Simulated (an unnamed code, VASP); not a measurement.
# AlRu in two plane-wave programs, part 2 of 2

One calculation is typed for both programs; each brings its own data sets. How far apart do they land? The cell is taken from a series of runs on this material, whose earlier steps may have relaxed, scaled, displaced or heated it; both programs get it as it stands.

VASP 6.6.1 and the unnamed code.

So far: The structure; VASP: zone-centre phonons, PBEsol.

**3. The unnamed code: zone-centre phonons, PBEsol**

Level of this step: the unnamed code beside VASP: Kohn-Sham DFT, plane waves, PBEsol (unnamed code).

The unnamed code runs on its PAW soft_1 files.

The same cell, functional, mesh and smearing now go to the unnamed code, which takes its cutoff from its data sets.

File input.yaml:

```yaml
crystal:
  lattice:
    - [3.0950467057, 0.0, 0.0]
    - [0.0, 3.0950467057, 0.0]
    - [0.0, 0.0, 2.8761898597]
  atoms:
    - { symbol: Al, position: [0.0, 0.0, 0.0] }
    - { symbol: Ru, position: [0.5, 0.5, 0.5] }
kpoints:
  mp_grid: { grid: [16, 16, 16] }
hamiltonian:
  xc: pbesol
  pseudopotentials: { kind: paw, paw: { folder: soft_1 }, xc_functional: pbe }
scf:
  occupations: { method: methfessel_paxton, width: 0.2 }
output:
  eigenvalues: true
phonons:
  method: dfpt
```

Run with:

```
$ dft run input.yaml --threads 4 --pin off --max-ram 10240MiB --backend cpu --events-out ev --progress --plain --runs-dir out
```

Numbers of over 12 decimals in the logs are rounded to 6 here.

Log:

```text
zone centre: on kpoints.mp_grid the ground state, and the responses unless they are solved on pairs of k-points, stand on 729 of the mesh's 4096 k-points, reduced under 8 symmetry operations, with k and −k counted as one. Each operation leaves every solved displacement unchanged or reverses it
Engine: dft, aarch64-unknown-linux-gnu
Pseudopotentials: kind: paw
Pseudopotential: Al, paw, valence charge 3, recommended cutoff 420 eV (normal), soft_1/Al.paw
Pseudopotential: Ru, paw, valence charge 16, recommended cutoff 420 eV (normal), soft_1/Ru.paw
Functional definition: PBEsol
  exchange = pbesol_x
  correlation = pbesol_c
Crystal: 2 atoms, lattice volume = 27.552 Å³
Basis set: ecut = 420 eV, 537 PW (Γ), exchange–correlation on 48×48×40 points (8 copies of the dense FFT grid, shifted against one another)
Bands: 14, of which v1, the nominal top of the filled ones, is band 10 counted from 1 (9 counted from 0)
Symmetry: 16 space group operations
k-points: 729 of 4096 (irreducible under 8 space group operations)
Non-local potential: Al, projectors of the file, l = 0: 2, l = 1: 2, l = 2: 1
Non-local potential: Ru, projectors of the file, l = 0: 3, l = 1: 2, l = 2: 2, l = 3: 1
PAW form: soft (Blöchl's): semilocal exchange-correlation on the pseudo side does not see the compensation charge
PAW frozen core: Al, regenerated for the run's functional, and the local potential with it (the file was generated under x = pbe(κ = 0.804, μ = 0.219515), c = pbe(β = 0.066725))
PAW frozen core: Ru, regenerated for the run's functional, and the local potential with it (the file was generated under x = pbe(κ = 0.804, μ = 0.219515), c = pbe(β = 0.066725))
PAW one-centre angular grid: Al, 110 points (default); XC on 64 Gauss nodes
PAW one-centre angular grid: Ru, 590 points (default); XC on 64 Gauss nodes
Initial density: superposition of atomic densities (chi_scale 0.1, normalization cell, long waves kept (reshape's long-wave potential 0.00 eV rms))
Initial wavefunctions: pseudopotential atomic-orbital guess
Functional: x = pbesol(κ = 0.804, μ = 0.123457), c = pbesol(β = 0.046)
SCF iter   1: F=—  HF=-6343.291267 eV  |F-HF|=—  |Δ(HF+E_count)|=         —  Δρ=1.15e-1  dr2=4.39e0  ethr=3.10e-3  ⟨swp⟩=4.8  Hψ=48065  notcnv=0
preconditioner: auto → none  [metal: Δε(μ)=0.011 eV  Ē_g=8.523 eV  σ=0.200 eV  W_gap=0.05  n_scr=6 (ndim 8)  ℏωp=23.5 eV  f_vac=0.000  D(μ)=1.53/eV (n_scr^D=18)  sad-step TF]
SCF iter   2: F=—  HF=-6342.633455 eV  |F-HF|=—  |Δ(HF+E_count)|=   6.58e-1  S|Δr|=    0.00e0  Δρ=6.81e-2  dr2=1.63e0  ethr=3.10e-3  ⟨swp⟩=2.9  Hψ=24083  notcnv=0  defer=51
SCF iter   3: F=—  HF=-6342.265773 eV  |F-HF|=—  |Δ(HF+E_count)|=   3.68e-1  S|Δr|=    0.00e0  Δρ=3.90e-3  dr2=4.33e-3  ethr=3.10e-3  ⟨swp⟩=2.2  Hψ=17210  notcnv=0  defer=51
SCF iter   4: F=—  HF=-6342.265096 eV  |F-HF|=—  |Δ(HF+E_count)|=   6.77e-4  S|Δr|=    0.00e0  Δρ=5.22e-4  dr2=1.57e-5  ethr=2.28e-5  ⟨swp⟩=1.5  Hψ=16984  notcnv=0  defer=52
SCF iter   5: F=—  HF=-6342.265107 eV  |F-HF|=—  |Δ(HF+E_count)|=   1.17e-5  S|Δr|=    0.00e0  Δρ=1.53e-4  dr2=3.83e-6  ethr=8.28e-8  ⟨swp⟩=2.0  Hψ=17051  notcnv=0  defer=52
SCF iter   6: F=—  HF=-6342.265106 eV  |F-HF|=—  |Δ(HF+E_count)|=   9.57e-7  S|Δr|=    0.00e0  Δρ=2.34e-5  dr2=8.52e-8  ethr=2.01e-8  ⟨swp⟩=2.1  Hψ=15680  notcnv=0  defer=52
SCF iter   7: F=—  HF=-6342.265105 eV  |F-HF|=—  |Δ(HF+E_count)|=   1.57e-6  S|Δr|=    0.00e0  Δρ=5.69e-6  dr2=7.95e-9  ethr=4.49e-10  ⟨swp⟩=2.5  Hψ=17997  notcnv=0  defer=52
SCF iter   8: F=—  HF=-6342.265105 eV  |F-HF|=—  |Δ(HF+E_count)|=   2.67e-9  S|Δr|=    0.00e0  Δρ=7.20e-7  dr2=9.61e-11  ethr=4.18e-11  ⟨swp⟩=2.8  Hψ=16512  notcnv=0  defer=52
SCF iter   9: F=-6342.265105 eV  HF=-6342.265105 eV  |F-HF|=0.00e0  |Δ(HF+E_count)|=  3.46e-11  S|Δr|=    0.00e0  Δρ=5.96e-8  dr2=4.31e-13  ethr=1.00e-12  ⟨swp⟩=5.4  Hψ=39486  notcnv=0
the search or the solves at the SCF's close seem to have found levels that the self-consistency loop had missed (the run counts 1). By its estimate they hold under 1e-12 electrons; where the run keeps them, the occupations were computed again with them
SCF 1 converged in 9 iterations: F = -6342.265105 eV  dr2 = 4.31e-13
  greatest PAW one-centre occupation: 1.000 electrons in one spin orbital (limit 2), on the Ru atom at site 1 (counted from 0), in its partial waves of l = 0
DFPT response loops at Γ: preconditioner auto → Kerker (q_TF=auto, 2.564 Å⁻¹) (partly filled bands, converged f_vac=0.000); β = 1.00, the filter's whole step (`scf.mixing.beta` (0.50) is not read by the response loops under this deck's `scf.mixing.preconditioner`; to damp them name `kerker` or `kerker_dos`, under which they read `scf.mixing.beta`, and type it under 1.00, their step now; both keys bind the ground state too); Broyden in place of MSR1
SCF converged after 9 iterations
Stability not checked: this state was not tested for a lower state beside it, because cold or Methfessel-Paxton smearing, or corrected tetrahedra, fill the levels in a way that the test cannot read (fill_not_monotonic; see scf.lower_state_search)
Free energy (F): -6342.265105 eV
Harris-Foulkes:  -6342.265105 eV  (|F-HF|=0.00e0)
Internal energy: -6342.264326 eV  (E = F + TS)
E sigma→0 (E₀):  -6342.264910 eV
Entropy (-TS):   -0.000778 eV (-0.389 meV/atom)
Fermi energy:    15.383405 eV
Step filling:    the computed levels leave a gap of 0.0008 eV = 0.0 smearing widths at the electron count; against every level under it full and every level over it empty, smearing changes F+E_penalty+E_count by -0.127 meV and its σ→0 estimate by +0.067 meV
--- Per-component energies (eV) ---
  E_band       = -133.137710
  E_kinetic    = 486.371406
  E_local      = -1844.254974  (includes V_loc(G=0)·N_el)
  E_nonlocal   = 427.220976
  E_hartree    = 667.707649
  E_xc         = -207.514941
  E_vxc        = -245.178666  (∫ρ·V_xc dr)
  E_paw        = -3898.392043  (= ΣΔE_a)
  E_vpaw       = -292.712369  (= ΣTr[D̂ρ^β])
  E_aug_tail   = 0.000627  (compensation charges beyond the density's cutoff)
  E_ewald      = -1973.675462
  E_core_change = 0.272436  (= ΣΔE_core)
  E_smearing   = -0.000778  (= −TS)
  E_closure    = -0.000000  (closes the sum)
  Σ components = -6342.265105   (vs F -6342.265105, Δ=0.00e0)
--- Band table (eV; the first three rows and the last of 729) ---
  k-point 0: bands = [... 6 lower, 11.8798, 15.2253, 15.7067, 15.7067, 20.5382, 20.5382, 22.8088, 25.7484]
  k-point 1: bands = [... 6 lower, 11.9267, 15.2383, 15.5768, 15.5768, 20.7138, 20.7138, 22.2610, 26.0663]
  k-point 2: bands = [... 6 lower, 12.0566, 15.2446, 15.2446, 15.2755, 21.1572, 21.1846, 21.1846, 25.6589]
  k-point 728: bands = [... 6 lower, 10.9625, 16.6486, 17.1276, 17.7894, 19.2423, 19.2423, 19.6737, 22.9601]
--- Phonons (Γ-DFPT): 4 representative perturbations + reference, on 729 of 4096 k-points (Σ response iterations 12) ---
  k mesh reduced under 8 symmetry operations, with k and −k counted as one. Each operation leaves every solved displacement unchanged or reverses it
  ASR residual: 2.609e-5 → 0.000e0 eV/Å²; symmetrization residual: 1.826e-6 eV/Å²
  ASR residual per site (eV/Å²): 1.27e-5 2.61e-5
  Γ frequencies (cm⁻¹): 0.00 0.00 0.00 283.10 295.26 295.26
  non-analytic LO–TO correction: not included (Born effective charges unavailable; polar crystals: no LO–TO splitting at Γ)
```

It took 28 s on 4 threads of Arm Neoverse V1, shared host; peak memory 0.99 GiB.

The column dr2 measures how far the density is from self-consistency, as an energy; F and HF (Harris–Foulkes) agree once it is small.

**4. Comparison**

Known differences besides the potentials themselves: the data sets hold 19 valence electrons in the unnamed code (on its PAW soft_1 files) and 17 in VASP; the cutoff is 420 eV in the unnamed code and 500 eV in VASP; the unnamed code makes its cores anew for this functional, VASP keeps those of its PBE data sets. Total energies have different zeros and are not compared.

The two programs side by side:

| quantity | unnamed code | VASP | difference |
| --- | --- | --- | --- |
| optical mode 1 (cm⁻¹) | 283.1 | 284.4 | -0.46 % |
| optical mode 2 to 3 (cm⁻¹) | 295.3 | 296.8 | -0.53 % |

Modes are paired by rising frequency, not by their patterns, so a pair may set unlike modes beside each other; they are those without the splitting of longitudinal modes.

**5. What came out**

```json
{"r.m.s. difference of the optical zone-centre modes, each program's sorted by frequency (zone-centre phonons, PBEsol)": "1.5 cm⁻¹", "difference in optical mode 2 to 3 (zone-centre phonons, PBEsol)": "-0.5 %"}
```

In words: The r.m.s. difference of the optical zone-centre modes, each program's sorted by frequency is 1.5 cm⁻¹ (zone-centre phonons, PBEsol). The data sets hold unlike numbers of valence electrons (19 in the unnamed code and 17 in VASP), so part of the differences may come from the potentials. Among the rows given in per cent, the largest difference of the zone-centre phonons, PBEsol pair is in optical mode 2 to 3, -0.5 %. Such differences can come from data sets, numerical settings and the points named under the comparisons, not from the functional's error against experiment.

[Lines on the potential files, build, host, timing and source positions are cut from VASP's logs without a mark.]

[Logs are printed without paths, hosts, clocks, repeated set-up lines and the standing remarks that a program may print on its own settings, such as how far it seeks lower states.]

[Hosts, paths, dates, database ids (printed as entryN), source tags and the programs' standing remarks are cut or masked in the printed files.]

[VASP runs that did not converge can be left out without a line of their own.]
